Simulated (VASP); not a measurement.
# SrB6 (Pm-3m) in VASP: single point with r2SCAN

Aim: the single point of SrB6 with r2SCAN.

Everything below comes from runs of VASP 6.6.1. Logs are shortened: lines on timing, memory, paths and dates and some standing lists are left out, and cuts for length are marked.

**Measured values to compare with.**

From “Bulk Band Gaps in Divalent Hexaborides”, 2001, arxiv:cond-mat/0107429, for a bulk crystal of SrB6: band gap 1.15 ± 0.1 eV.

The runs below are set against these values where they give the same quantity.

### Step 1. The cell of the first run

It takes space group Pm-3m (No. 221, cubic). The conventional cell has a = 4.188 Å, b = 4.188 Å, c = 4.188 Å, α = 90.00°, β = 90.00°, γ = 90.00°. Sr (site symmetry m-3m) has 24 B at 3.08 Å and 6 Sr at 4.19 Å within 4.2 Å. Within 2.3 Å of B (site symmetry 4mm) lie 5 B at 1.70 to 1.76 Å.

### Step 2. Single point, r2SCAN

The input, POSCAR:

```
SrB6
1.0
    4.1878673100      0.0000000000      0.0000000000
    0.0000000000      4.1878673100      0.0000000000
    0.0000000000      0.0000000000      4.1878673100
Sr B
1 6
Direct
    0.0000000000      0.0000000000      0.0000000000
    0.5000000000      0.5000000000      0.2033678400
    0.5000000000      0.5000000000      0.7966321600
    0.2033678400      0.5000000000      0.5000000000
    0.7966321600      0.5000000000      0.5000000000
    0.5000000000      0.2033678400      0.5000000000
    0.5000000000      0.7966321600      0.5000000000
```

The input, INCAR.step1:

```
PREC = Accurate
ENCUT = 550
ISMEAR = -1
SIGMA = 0.02
LREAL = F
LASPH = T
NELM = 120
NBANDS = 23
GGA = PE
ALGO = Normal
EDIFF = 1E-5
LWAVE = T
LCHARG = F
GGA_COMPAT = F
```

The input, INCAR.step2:

```
PREC = Accurate
ENCUT = 550
EDIFF = 1E-6
ISMEAR = -1
SIGMA = 0.02
LREAL = F
LASPH = T
NELM = 120
ALGO = Normal
ISIF = 2
LWAVE = F
LCHARG = F
METAGGA = R2SCAN
LMIXTAU = T
NBANDS = 23
ISTART = 1
GGA_COMPAT = F
```

The input, KPOINTS:

```
Automatic mesh
0
Gamma
  8 8 8
```

Potentials or basis: VASP PAW PBE potentials, release 64 (Sr_sv, B).

Started as:

```
$ cat potpaw_PBE.64/Sr_sv/POTCAR potpaw_PBE.64/B/POTCAR > POTCAR
$ cp INCAR.step1 INCAR
$ mpirun -np 1 vasp_std > vasp.out
$ cp INCAR.step2 INCAR
$ mpirun -np 1 vasp_std > vasp.out
```

OUTCAR:

```text
PREC = Accurate
   ENCUT = 550
   EDIFF = 1E-6
   ISMEAR = -1
   LREAL = F
   LASPH = T
   NELM = 120
   ISIF = 2
   METAGGA = R2SCAN
   ISTART = 1

 ion  position               nearest neighbor table
   1  0.000  0.000  0.000-   2 3.08   3 3.08   4 3.08   5 3.08   6 3.08   7 3.08   4 3.08   5 3.08
                             6 3.08   7 3.08   2 3.08   3 3.08   4 3.08   5 3.08   4 3.08   5 3.08
   2  0.500  0.500  0.203-   3 1.70   4 1.76   5 1.76   6 1.76   7 1.76   1 3.08   1 3.08   1 3.08
                             1 3.08
   3  0.500  0.500  0.797-   2 1.70   4 1.76   5 1.76   6 1.76   7 1.76   1 3.08   1 3.08   1 3.08
                             1 3.08
   4  0.203  0.500  0.500-   5 1.70   3 1.76   2 1.76   6 1.76   7 1.76   1 3.08   1 3.08   1 3.08
                             1 3.08
   5  0.797  0.500  0.500-   4 1.70   3 1.76   2 1.76   6 1.76   7 1.76   1 3.08   1 3.08   1 3.08
                             1 3.08
   6  0.500  0.203  0.500-   7 1.70   3 1.76   4 1.76   5 1.76   2 1.76   1 3.08   1 3.08   1 3.08
                             1 3.08
   7  0.500  0.797  0.500-   6 1.70   3 1.76   4 1.76   5 1.76   2 1.76   1 3.08   1 3.08   1 3.08
                             1 3.08

  LATTYP: Found a simple cubic cell.
 ALAT       =     4.1878673100

  Lattice vectors:

 A1 = (   4.1878673100,   0.0000000000,   0.0000000000)
 A2 = (   0.0000000000,   4.1878673100,   0.0000000000)
 A3 = (   0.0000000000,   0.0000000000,   4.1878673100)

Analysis of symmetry for initial positions (statically):
=====================================================================
 Subroutine PRICEL returns:
 Original cell was already a primitive cell.

 Routine SETGRP: Setting up the symmetry group for a
 simple cubic supercell.

 Subroutine GETGRP returns: Found 48 space group operations
 (whereof 48 operations were pure point group operations)
 out of a pool of 48 trial point group operations.

The static configuration has the point symmetry O_h .

Analysis of symmetry for dynamics (positions and initial velocities):
=====================================================================
 Subroutine PRICEL returns:
 Original cell was already a primitive cell.

 Routine SETGRP: Setting up the symmetry group for a
 simple cubic supercell.

 Subroutine GETGRP returns: Found 48 space group operations
 (whereof 48 operations were pure point group operations)
 out of a pool of 48 trial point group operations.

The dynamic configuration has the point symmetry O_h .

 Subroutine INISYM returns: Found 48 space group operations
 (whereof 48 operations are pure point group operations),
 and found     1 'primitive' translations

----------------------------------------------------------------------------------------

                                     Primitive cell

  volume of cell :      73.4478

  direct lattice vectors                    reciprocal lattice vectors
     4.187867310  0.000000000  0.000000000     0.238785025  0.000000000  0.000000000
     0.000000000  4.187867310  0.000000000     0.000000000  0.238785025  0.000000000
     0.000000000  0.000000000  4.187867310     0.000000000  0.000000000  0.238785025

  length of vectors
     4.187867310  4.187867310  4.187867310     0.238785025  0.238785025  0.238785025

  position of ions in fractional coordinates (direct lattice)
     0.000000000  0.000000000  0.000000000
     0.500000000  0.500000000  0.203367840
     0.500000000  0.500000000  0.796632160
     0.203367840  0.500000000  0.500000000
     0.796632160  0.500000000  0.500000000
     0.500000000  0.203367840  0.500000000
     0.500000000  0.796632160  0.500000000

  ion indices of the primitive-cell ions
   primitive index   ion index
                 1           1
                 2           2
                 3           3
                 4           4
                 5           5
                 6           6
                 7           7

----------------------------------------------------------------------------------------

 KPOINTS: Automatic mesh

Automatic generation of k-mesh.
 Grid dimensions read from file:
 generate k-points for:    8    8    8

 Generating k-lattice:

  Cartesian coordinates                     Fractional coordinates (reciprocal lattice)
     0.029848128  0.000000000  0.000000000     0.125000000  0.000000000  0.000000000
     0.000000000  0.029848128  0.000000000     0.000000000  0.125000000  0.000000000
     0.000000000  0.000000000  0.029848128     0.000000000  0.000000000  0.125000000

  Length of vectors
     0.029848128  0.029848128  0.029848128

  Shift w.r.t. Gamma in fractional coordinates (k-lattice)
     0.000000000  0.000000000  0.000000000

 Subroutine IBZKPT returns following result:
 ===========================================

 Found     35 irreducible k-points:

 Following reciprocal coordinates:
            Coordinates               Weight
  0.000000  0.000000  0.000000      1.000000
  0.125000  0.000000  0.000000      6.000000
  0.250000  0.000000  0.000000      6.000000
  0.375000  0.000000  0.000000      6.000000
  0.500000  0.000000  0.000000      3.000000
  0.125000  0.125000  0.000000     12.000000
[... 16 lines left out ...]
  0.375000  0.375000  0.125000     24.000000
  0.500000  0.375000  0.125000     24.000000
 [... further k-points ...]
   k-points           NKPTS =     35   k-points in BZ     NKDIM =     35   number of bands    NBANDS=     23
   number of dos      NEDOS =    301   number of ions     NIONS =      7
   total plane-waves  NPLWV =  32768
   dimension x,y,z NGX =    32 NGY =   32 NGZ =   32
   dimension x,y,z NGXF=    64 NGYF=   64 NGZF=   64
   ions per type =               1   6
   NGX,Y,Z   is equivalent  to a cutoff of  12.70, 12.70, 12.70 a.u.
   NGXF,Y,Z  is equivalent  to a cutoff of  25.41, 25.41, 25.41 a.u.
 SYSTEM =  unknown system
   PREC   = accura    normal or accurate (medium, high low for compatibility)
   ISTART =      1    job   : 0-new  1-cont  2-samecut
   ICHARG =      0    charge: 1-file 2-atom 10-const
   ISPIN  =      1    spin polarized calculation?
   LNONCOLLINEAR =      F non collinear calculations
   LSORBIT =      F    spin-orbit coupling
   LASPH  =      T    aspherical Exc in radial PAW
   ENCUT  =  550.0 eV  40.42 Ry    6.36 a.u.   8.01  8.01  8.01*2*pi/ulx,y,z
   NELM   =    120;   NELMIN=  2; NELMDL=  0     # of ELM steps
   EDIFF  = 0.1E-05   stopping-criterion for ELM
   LREAL  =      F    real-space projection
   EDIFFG = 0.1E-04   stopping-criterion for IOM
   NSW    =      0    number of steps for IOM
   IBRION =     -1    ionic relax: 0-MD 1-quasi-New 2-CG
   NFREE  =      0    steps in history (QN), initial steepest desc. (CG)
   ISIF   =      2    stress and relaxation
   ISYM   =      2    0-nonsym 1-usesym 2-fastsym
   POTIM  = 0.5000    time-step for ionic-motion
   TEBEG  =    0.0;   TEEND  =   0.0 temperature during run
   PSTRESS=    0.0 pullay stress
   NELECT =      28.0000    total number of electrons
   NUPDOWN=      -1.0000    fix difference up-down
   EMIN   =  10.00;   EMAX   =-10.00  energy-range for DOS
   EFERMI =   0.00;   METHOD = LEGACY
   ISMEAR =    -1;   SIGMA  =   0.02  broadening in eV -4-tet -1-fermi 0-gaus
   EFERMI_NEDOS =   21; number of points for ismear=-14 and -15
   IALGO  =     38    algorithm
   IMIX   =      4    mixing-type and parameters
     AMIX     =   0.40;   BMIX     =  1.00
     AMIX_MAG =   1.60;   BMIX_MAG =  1.00
  volume/ion in A,a.u.               =      10.49        70.81
  Fermi-wavevector in a.u.,A,eV,Ry     =   1.187047  2.243194 19.171706  1.409081
  Thomas-Fermi vector in A             =   2.323207
   LORBIT       =      0    0 simple, 1 ext, 2 COOP (PROOUT), +10 PAW based schemes
   METAGGA = R2SCAN    functional components
   LHFCALC =     F    Hartree Fock is set to
   AEXX    =    0.0000 exact exchange contribution
   IVDW    =     0    specifies the selected vdW correction
   LEPSILON=     F    determine dielectric tensor
   LRPA    =     F    only Hartree local field effects (RPA)
 non-spin polarized calculation
  energy-cutoff  :      550.00
  volume of cell :       73.45
 maximum number of plane-waves:      2176
   NGX = 17   NGY = 17   NGZ = 17

 number of electron      28.0000001 magnetization

 Free energy of the ion-electron system (eV)
  ---------------------------------------------------
  ext. energy  EPLUGINS =         0.00000000
  ---------------------------------------------------
  free energy    TOTEN  =       -62.84895545 eV

  energy without entropy =      -62.84854720  energy(sigma->0) =      -62.84875133

 E-fermi :   4.4714     XC(G=0): -11.3145

 val. band max:        4.4630862190   @ k =   0.5000   0.0000   0.0000
 cond. band min:       4.4721797814   @ k =   0.5000   0.0000   0.0000
 fundamental gap:      0.0090935623
 Fermi energy:         4.4714108968

 k-point     1 :       0.0000    0.0000    0.0000
  band No.  band energies     occupation
      1     -31.6791      2.00000
      2     -13.0979      2.00000
      3     -13.0979      2.00000
      4     -13.0979      2.00000
      5     -10.6974      2.00000
      6      -2.5008      2.00000
[... 15 lines left out ...]
     22      11.3962      0.00000
     23      11.9500      0.00000

 k-point     2 :       0.1250    0.0000    0.0000
  band No.  band energies     occupation
      1     -31.6780      2.00000
      2     -13.1488      2.00000
      3     -13.0932      2.00000
      4     -13.0932      2.00000
      5     -10.6134      2.00000
      6      -3.4366      2.00000
[... 15 lines left out ...]
     22      11.1499      0.00000
     23      11.1729      0.00000
[... 544 lines left out ...]
     22      12.5074      0.00000
     23      13.3279      0.00000

 k-point    24 :       0.5000    0.3750    0.1250
  band No.  band energies     occupation
      1     -31.6637      2.00000
      2     -13.2867      2.00000
      3     -13.2391      2.00000
      4     -13.0702      2.00000
      5     -10.0556      2.00000
      6      -4.6522      2.00000
[... 15 lines left out ...]
     22      13.2735      0.00000
     23      13.4030      0.00000

 [... further k-points ...]

------------------------ aborting loop because EDIFF is reached ----------------------------------------

  FORCE on cell =-STRESS in cart. coord.  units (eV):
  Direction    XX          YY          ZZ          XY          YZ          ZX
  --------------------------------------------------------------------------------------
  -------------------------------------------------------------------------------------
  Total        0.1649264      0.1649264      0.1649264     -0.0000000      0.0000000     -0.0000000
  in kB        3.5976750      3.5976750      3.5976750     -0.0000000      0.0000000     -0.0000000
  external PRESSURE =       3.5976750 kB  Pullay stress =       0.0000000 kB

 VOLUME and BASIS-vectors are now :
 -----------------------------------------------------------------------------
  energy-cutoff  :      550.00
  volume of cell :       73.45
      direct lattice vectors                 reciprocal lattice vectors
     4.187867310  0.000000000  0.000000000     0.238785025  0.000000000  0.000000000
     0.000000000  4.187867310  0.000000000     0.000000000  0.238785025  0.000000000
     0.000000000  0.000000000  4.187867310     0.000000000  0.000000000  0.238785025

 POSITION                                       TOTAL-FORCE (eV/Angst)
 -----------------------------------------------------------------------------------
      0.00000      0.00000      0.00000         0.000000      0.000000      0.000000
      2.09393      2.09393      0.85168         0.000000      0.000000     -0.014776
      2.09393      2.09393      3.33619         0.000000      0.000000      0.014776
      0.85168      2.09393      2.09393        -0.014776     -0.000000     -0.000000
      3.33619      2.09393      2.09393         0.014776      0.000000      0.000000
      2.09393      0.85168      2.09393         0.000000     -0.014776      0.000000
      2.09393      3.33619      2.09393         0.000000      0.014776      0.000000
 -----------------------------------------------------------------------------------
    total drift:                                0.000000     -0.000000     -0.000000

  FREE ENERGIE OF THE ION-ELECTRON SYSTEM (eV)
  ---------------------------------------------------
  free  energy   TOTEN  =       -62.8489554494 eV

  energy  without entropy=      -62.8485472017  energy(sigma->0) =      -62.84875133
```

Run time: 2.2 min. Hardware: 1 thread of Intel Xeon 8481C, shared host; peak memory 0.22 GiB.

What came out:

```
Free energy            : -62.8490 eV
Pressure               : 0.4 GPa
Largest force          : 0.015 eV/Å
Band gap on the k mesh : 0.01 eV
```

Forces in eV/Å, atoms in the order of the input:
```
Sr   0.000  0.000  0.000
B    0.000  0.000 -0.015
B    0.000  0.000  0.015
B   -0.015  0.000  0.000
B    0.015  0.000  0.000
B    0.000 -0.015  0.000
B    0.000  0.015  0.000
```

Caveat: the PAW data sets were made with another functional, which shifts forces and pressure a little.

### Step 3. Comparison with measurements

Step 2. A measured gap of SrB6 is 1.15 eV (“Bulk Band Gaps in Divalent Hexaborides”, 2001, arxiv:cond-mat/0107429); the calculated 0.01 eV misses it by -1.14 eV. So large a miss can be the level of theory's own, or it may mean another phase, state or a wrong row. Spin-orbit coupling on Sr is left out. The value is that of r2SCAN on a finite k mesh, which can miss the band edges, without temperature or zero-point motion.
